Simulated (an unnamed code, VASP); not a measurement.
# Cross-check of SiNi between VASP and the unnamed code

Aim: how closely do two programs agree when they are given the same cell, functional and k mesh?

Method: plane waves, with VASP 6.6.1 beside it; relaxation of cell and atoms at PBE, in the unnamed code.

### Step 1. The starting structure

Symmetry: Pmmn, No. 59, orthorhombic system. Conventional cell: a = 3.027 Å, b = 3.273 Å, c = 4.698 Å, α = 90.00°, β = 90.00°, γ = 90.00°. Si has 6 Ni at 2.34 to 2.40 Å nearest. Nearest to Ni lie 6 Si at 2.34 to 2.40 Å. Farther neighbours are not listed.

Coordinates:

```xyz
4
Lattice="3.0266 0.0000 0.0000 0.0000 3.2735 0.0000 0.0000 0.0000 4.6978" Properties=species:S:1:pos:R:3 pbc="T T T"
Si    1.5133    1.6367    3.9569
Si    0.0000    0.0000    0.7408
Ni    1.5133    1.6367    1.6171
Ni    0.0000    0.0000    3.0807
```

### Step 2. VASP: relaxation of cell and atoms, PBE

The relaxed volume is the usual yardstick between codes: its relative difference is about their pressure difference at one cell divided by the bulk modulus.

Lines of VASP's logs that name or quote its potential files are left out.

INCAR reads:

```
SYSTEM = SiNi
PREC = Accurate
ENCUT = 520
EDIFF = 1E-06
NELM = 100
ISMEAR = -1
SIGMA = 0.05
LREAL = .FALSE.
ALGO = Normal
GGA = PE
NBANDS = 24
ISPIN = 2
MAGMOM = 0 0 1 1
LASPH = .TRUE.
LMAXMIX = 4
LORBIT = 11
LWAVE = .FALSE.
LCHARG = .FALSE.
KPAR = 2
IBRION = 2
NSW = 60
ISIF = 3
EDIFFG = -0.01
```

POSCAR reads:

```
SiNi
1.0
    3.0266200000      0.0000000000      0.0000000000
    0.0000000000      3.2735000000      0.0000000000
    0.0000000000      0.0000000000      4.6977600000
Si Ni
2 2
Direct
    0.5000000000      0.5000000000      0.8423000000
    0.0000000000      0.0000000000      0.1577000000
    0.5000000000      0.5000000000      0.3442200000
    0.0000000000      0.0000000000      0.6557800000
```

KPOINTS reads:

```
Automatic mesh
0
Gamma
9 8 6
0 0 0
```

Potentials, in the order of the species: Si and Ni (PBE family, release 64).

Run with:

```
$ mpirun -np 2 vasp_std
```

Numbers of over 12 decimals in the logs are rounded to 6 here.

Log:

```text
[banner, memory and clock lines left out]
running    2 mpi-ranks, on    1 nodes
 distrk:  each k-point on    1 cores,    2 groups
 distr:  one band on    1 cores,    1 groups

 POSCAR found type information on POSCAR SiNi
 POSCAR found :  2 types and       4 ions
 LDA part: xc-table for (Slater+PW92), standard interpolation
 POSCAR, INCAR and KPOINTS ok, starting setup
 FFT: planning ... GRIDC
 FFT: planning ... GRID_SOFT
 FFT: planning ... GRID
 WAVECAR not read
 entering main loop
       N       E                     dE             d eps       ncg     rms          rms(c)
DAV:   1     0.140052443845E+03    0.14005E+03   -0.12125E+04  9632   0.137E+03
DAV:   2    -0.186078484626E+02   -0.15866E+03   -0.14777E+03  9840   0.269E+02
DAV:   3    -0.265979335033E+02   -0.79901E+01   -0.78055E+01 12072   0.702E+01
DAV:   4    -0.267556864246E+02   -0.15775E+00   -0.15762E+00 10896   0.895E+00
DAV:   5    -0.267603863992E+02   -0.47000E-02   -0.46996E-02 12232   0.163E+00    0.207E+01
DAV:   6    -0.320260536191E+02   -0.52657E+01   -0.48173E+01 11504   0.130E+02    0.267E+01
DAV:   7    -0.236556087887E+02    0.83704E+01   -0.19072E+01 11456   0.832E+01    0.372E+00
DAV:   8    -0.236546249790E+02    0.98381E-03   -0.14228E+00 14504   0.123E+01    0.236E+00
DAV:   9    -0.236169425207E+02    0.37682E-01   -0.15013E-01 13232   0.540E+00    0.508E-01
DAV:  10    -0.236165816431E+02    0.36088E-03   -0.44500E-03 13912   0.717E-01    0.318E-01
DAV:  11    -0.236163027682E+02    0.27887E-03   -0.32345E-04 13184   0.153E-01    0.183E-01
DAV:  12    -0.236161956657E+02    0.10710E-03   -0.23198E-04 13432   0.254E-01    0.418E-02
DAV:  13    -0.236161920511E+02    0.36145E-05   -0.22830E-05 12984   0.484E-02    0.220E-02
DAV:  14    -0.236161887667E+02    0.32844E-05   -0.18365E-06  8616   0.207E-02    0.975E-03
DAV:  15    -0.236161873495E+02    0.14172E-05   -0.18011E-06  7744   0.143E-02    0.122E-03
DAV:  16    -0.236161873451E+02    0.44083E-08   -0.66520E-07  5856   0.744E-03
   1 F= -.23616187E+02 E0= -.23611080E+02  d E =-.236162E+02  mag=    -0.0000
[... from here on, the cycles between the ionic steps are left out ...]
   2 F= -.23618700E+02 E0= -.23613743E+02  d E =-.251289E-02  mag=    -0.0000
   3 F= -.23619188E+02 E0= -.23614187E+02  d E =-.300071E-02  mag=    -0.0000
   4 F= -.23620421E+02 E0= -.23615702E+02  d E =-.123257E-02  mag=     0.0000
   5 F= -.23620481E+02 E0= -.23615882E+02  d E =-.129340E-02  mag=    -0.0000
   6 F= -.23621339E+02 E0= -.23616969E+02  d E =-.857760E-03  mag=     0.0000
   7 F= -.23621629E+02 E0= -.23617367E+02  d E =-.114719E-02  mag=     0.0000
   8 F= -.23621637E+02 E0= -.23617362E+02  d E =-.115537E-02  mag=     0.0000
   9 F= -.23621758E+02 E0= -.23617472E+02  d E =-.120760E-03  mag=    -0.0000
 trial-energy change:   -0.000121  1 .order   -0.000125   -0.000397    0.000147
 step:   0.9018(harm=  0.9018)  dis= 0.00187  next Energy=   -23.621782 (dE=-0.145E-03)
 bond charge predicted
       N       E                     dE             d eps       ncg     rms          rms(c)
DAV:   1    -0.236219205683E+02   -0.16325E-03   -0.54114E-03 11800   0.625E-01    0.112E-01
DAV:   2    -0.236221238961E+02   -0.20333E-03   -0.22006E-03 11496   0.825E-01    0.149E-01
DAV:   3    -0.236217869667E+02    0.33693E-03   -0.87690E-04 11488   0.551E-01    0.187E-02
DAV:   4    -0.236217843361E+02    0.26306E-05   -0.25728E-05 10864   0.363E-02    0.573E-03
DAV:   5    -0.236217839959E+02    0.34022E-06   -0.10798E-06  6560   0.167E-02
  10 F= -.23621784E+02 E0= -.23617501E+02  d E =-.147181E-03  mag=    -0.0000
 curvature:  -0.47 expect dE=-0.132E-04 dE for cont linesearch -0.172E-07
 trial: gam= 0.07832 g(F)=  0.751E-05 g(S)=  0.204E-04 ort = 0.350E-05 (trialstep = 0.117E+01)
 search vector abs. value=  0.305E-04
 reached required accuracy - stopping structural energy minimisation
```

Hardware: 2 MPI ranks of AMD EPYC 7R43 (Zen 3), shared host.

Parts of OUTCAR (step 2):

```text
ion  position               nearest neighbor table
   1  0.500  0.500  0.842-   3 2.34   3 2.36   4 2.40   4 2.40   4 2.40   4 2.40   2 2.68   2 2.68
                             2 2.68   2 2.68
   2  0.000  0.000  0.158-   4 2.34   4 2.36   3 2.40   3 2.40   3 2.40   3 2.40   1 2.68   1 2.68
                             1 2.68   1 2.68
   3  0.500  0.500  0.344-   1 2.34   1 2.36   2 2.40   2 2.40   2 2.40   2 2.40   4 2.67   4 2.67
                             4 2.67   4 2.67
   4  0.000  0.000  0.656-   2 2.34   2 2.36   1 2.40   1 2.40   1 2.40   1 2.40   3 2.67   3 2.67
                             3 2.67   3 2.67

  LATTYP: Found a simple orthorhombic cell.
 ALAT       =     3.0266200000
 B/A-ratio  =     1.0815695396
 C/A-ratio  =     1.5521472798

 Subroutine GETGRP returns: Found  8 space group operations
 (whereof  4 operations were pure point group operations)

The static configuration has the point symmetry C_2v.
 The point group associated with its full space group is D_2h.

 Found    100 irreducible k-points:

   k-points           NKPTS =    100   k-points in BZ     NKDIM =    100   number of bands    NBANDS=     24

   dimension x,y,z NGX =    24 NGY =   24 NGZ =   36
   dimension x,y,z NGXF=    48 NGYF=   48 NGZF=   72

   ENCUT  =  520.0 eV  38.22 Ry    6.18 a.u.   5.63  6.09  8.73*2*pi/ulx,y,z

   NELECT =      28.0000    total number of electrons

 k-points in reciprocal lattice and weights: Automatic mesh
   0.00000000  0.00000000  0.00000000       0.002
   0.11111111  0.00000000  0.00000000       0.005
   0.22222222  0.00000000  0.00000000       0.005
   0.33333333  0.00000000  0.00000000       0.005
   0.44444444  0.00000000  0.00000000       0.005
   0.00000000  0.12500000  0.00000000       0.005
   0.11111111  0.12500000  0.00000000       0.009
   0.22222222  0.12500000  0.00000000       0.009
   0.33333333  0.12500000  0.00000000       0.009
[...]
0.33333333  0.50000000  0.50000000       0.005
   0.44444444  0.50000000  0.50000000       0.005

 average (electrostatic) potential at core
       1 -78.9382       2 -78.9382       3 -80.9411       4 -80.9411

 E-fermi :  11.1864

 spin component 1
 k-point     1 :       0.0000    0.0000    0.0000
  band No.  band energies     occupation
    ...
     10       8.6029      1.00000
     11       8.9342      1.00000
     12       9.2376      1.00000
     13       9.2388      1.00000
     14       9.8938      1.00000
     15      12.2733      0.00000
     16      13.8241      0.00000
     17      16.2436      0.00000
     18      16.5462      0.00000
     19      18.1421      0.00000
    ...

 k-point     2 :       0.1111    0.0000    0.0000
  band No.  band energies     occupation
    ...
     11       8.8067      1.00000
     12       9.0188      1.00000
     13       9.2045      1.00000
     14      10.5011      1.00000
     15      11.1537      0.65782
     16      13.9997      0.00000
     17      16.4024      0.00000
     18      16.9861      0.00000
     19      17.5801      0.00000
     20      18.6789      0.00000
    ...

 k-point     3 :       0.2222    0.0000    0.0000
  band No.  band energies     occupation
    ...
     10       8.3196      1.00000
     11       8.9182      1.00000
     12       8.9583      1.00000
     13       9.3175      1.00000
     14      10.1503      1.00000
     15      11.4558      0.00456
     16      14.3789      0.00000
     17      15.1487      0.00000
     18      16.0744      0.00000
     19      16.7716      0.00000
    ...

 k-point     4 :       0.3333    0.0000    0.0000
  band No.  band energies     occupation
    ...
     10       8.5364      1.00000
     11       8.6887      1.00000
     12       8.9558      1.00000
     13       9.5010      1.00000
     14       9.8372      1.00000
     15      12.5600      0.00000
     16      13.6865      0.00000
     17      14.0176      0.00000
     18      15.4486      0.00000
     19      16.6068      0.00000
    ...

 k-point     5 :       0.4444    0.0000    0.0000
  band No.  band energies     occupation
    ...
     10       8.6591      1.00000
     11       8.7299      1.00000
     12       8.7997      1.00000
     13       9.5969      1.00000
     14       9.6633      1.00000
     15      12.9305      0.00000
     16      13.0458      0.00000
     17      13.8346      0.00000
     18      15.2809      0.00000
     19      16.4384      0.00000
    ...

 k-point     6 :       0.0000    0.1250    0.0000
  band No.  band energies     occupation
    ...
     10       8.8106      1.00000
     11       9.0118      1.00000
     12       9.0821      1.00000
     13       9.1897      1.00000
     14       9.5672      1.00000
     15      12.6171      0.00000
     16      14.9027      0.00000
     17      15.2199      0.00000
     18      16.7069      0.00000
     19      16.9676      0.00000
    ...

  Total       -0.0096962     -0.0092449     -0.0388809      0.0000000      0.0000000      0.0000000
  in kB       -0.3316024     -0.3161677     -1.3297025      0.0000000      0.0000000      0.0000000
  external PRESSURE =      -0.6591575 kB  Pullay stress =       0.0000000 kB

  energy-cutoff  :      520.00
  volume of cell :       46.85
      direct lattice vectors                 reciprocal lattice vectors
     2.994799444  0.000000000  0.000000000     0.333912176  0.000000000  0.000000000
     0.000000000  3.320117212  0.000000000     0.000000000  0.301194186  0.000000000
     0.000000000  0.000000000  4.711636862     0.000000000  0.000000000  0.212240465

 POSITION                                       TOTAL-FORCE (eV/Angst)
 -----------------------------------------------------------------------------------
      1.49740      1.66006      3.97031         0.000000      0.000000     -0.005503
      0.00000      0.00000      0.74133         0.000000      0.000000      0.005503
      1.49740      1.66006      1.61182         0.000000      0.000000      0.006896
      0.00000      0.00000      3.09981         0.000000      0.000000     -0.006896
 -----------------------------------------------------------------------------------
    total drift:                                0.000000     -0.000000      0.000000

  FREE ENERGIE OF THE ION-ELECTRON SYSTEM (eV)
  ---------------------------------------------------
  free  energy   TOTEN  =       -23.6217839959 eV

  energy  without entropy=      -23.6132188339  energy(sigma->0) =      -23.61750141

 reached required accuracy - stopping structural energy minimisation

 total charge
# of ion       s       p       d       tot
------------------------------------------
    1        0.750   0.848   0.000   1.598
    2        0.750   0.848   0.000   1.598
    3        0.470   0.588   8.458   9.515
    4        0.470   0.588   8.458   9.515
--------------------------------------------------
tot          2.439   2.871  16.915  22.226

 magnetization (x)
# of ion       s       p       d       tot
------------------------------------------
    1        0.000   0.000   0.000   0.000
    2        0.000   0.000   0.000   0.000
    3       -0.000   0.000  -0.000  -0.000
    4       -0.000   0.000  -0.000  -0.000
--------------------------------------------------
tot         -0.000   0.000  -0.000  -0.000

[... 1 further part left out ...]
```

CONTCAR:

```
SiNi
   1.00000000000000
     2.9947994438993684    0.0000000000000000    0.0000000000000000
     0.0000000000000000    3.3201172116896753    0.0000000000000000
     0.0000000000000000    0.0000000000000000    4.7116368623272509
  Si              Ni
     2     2
Direct
     0.5000000000000000    0.5000000000000000    0.8426599459056712
     0.0000000000000000    0.0000000000000000    0.1573400540943289
     0.5000000000000000    0.5000000000000000    0.3420939414999826
     0.0000000000000000    0.0000000000000000    0.6579060585000175
```

The moments of VASP's start collapse, so its state is non-magnetic. The run keeps the 8 symmetry operations of its start, so it cannot find a distortion of lower symmetry.

(Part 1 of 2 ends here.)

[Lines on the potential files, build, host, timing and source positions are cut from VASP's logs without a mark.]

[Logs are printed without paths, hosts, clocks, repeated set-up lines and the standing remarks that a program may print on its own settings, such as how far it seeks lower states.]

[Hosts, paths, dates, database ids (printed as entryN), source tags and the programs' standing remarks are cut or masked in the printed files.]
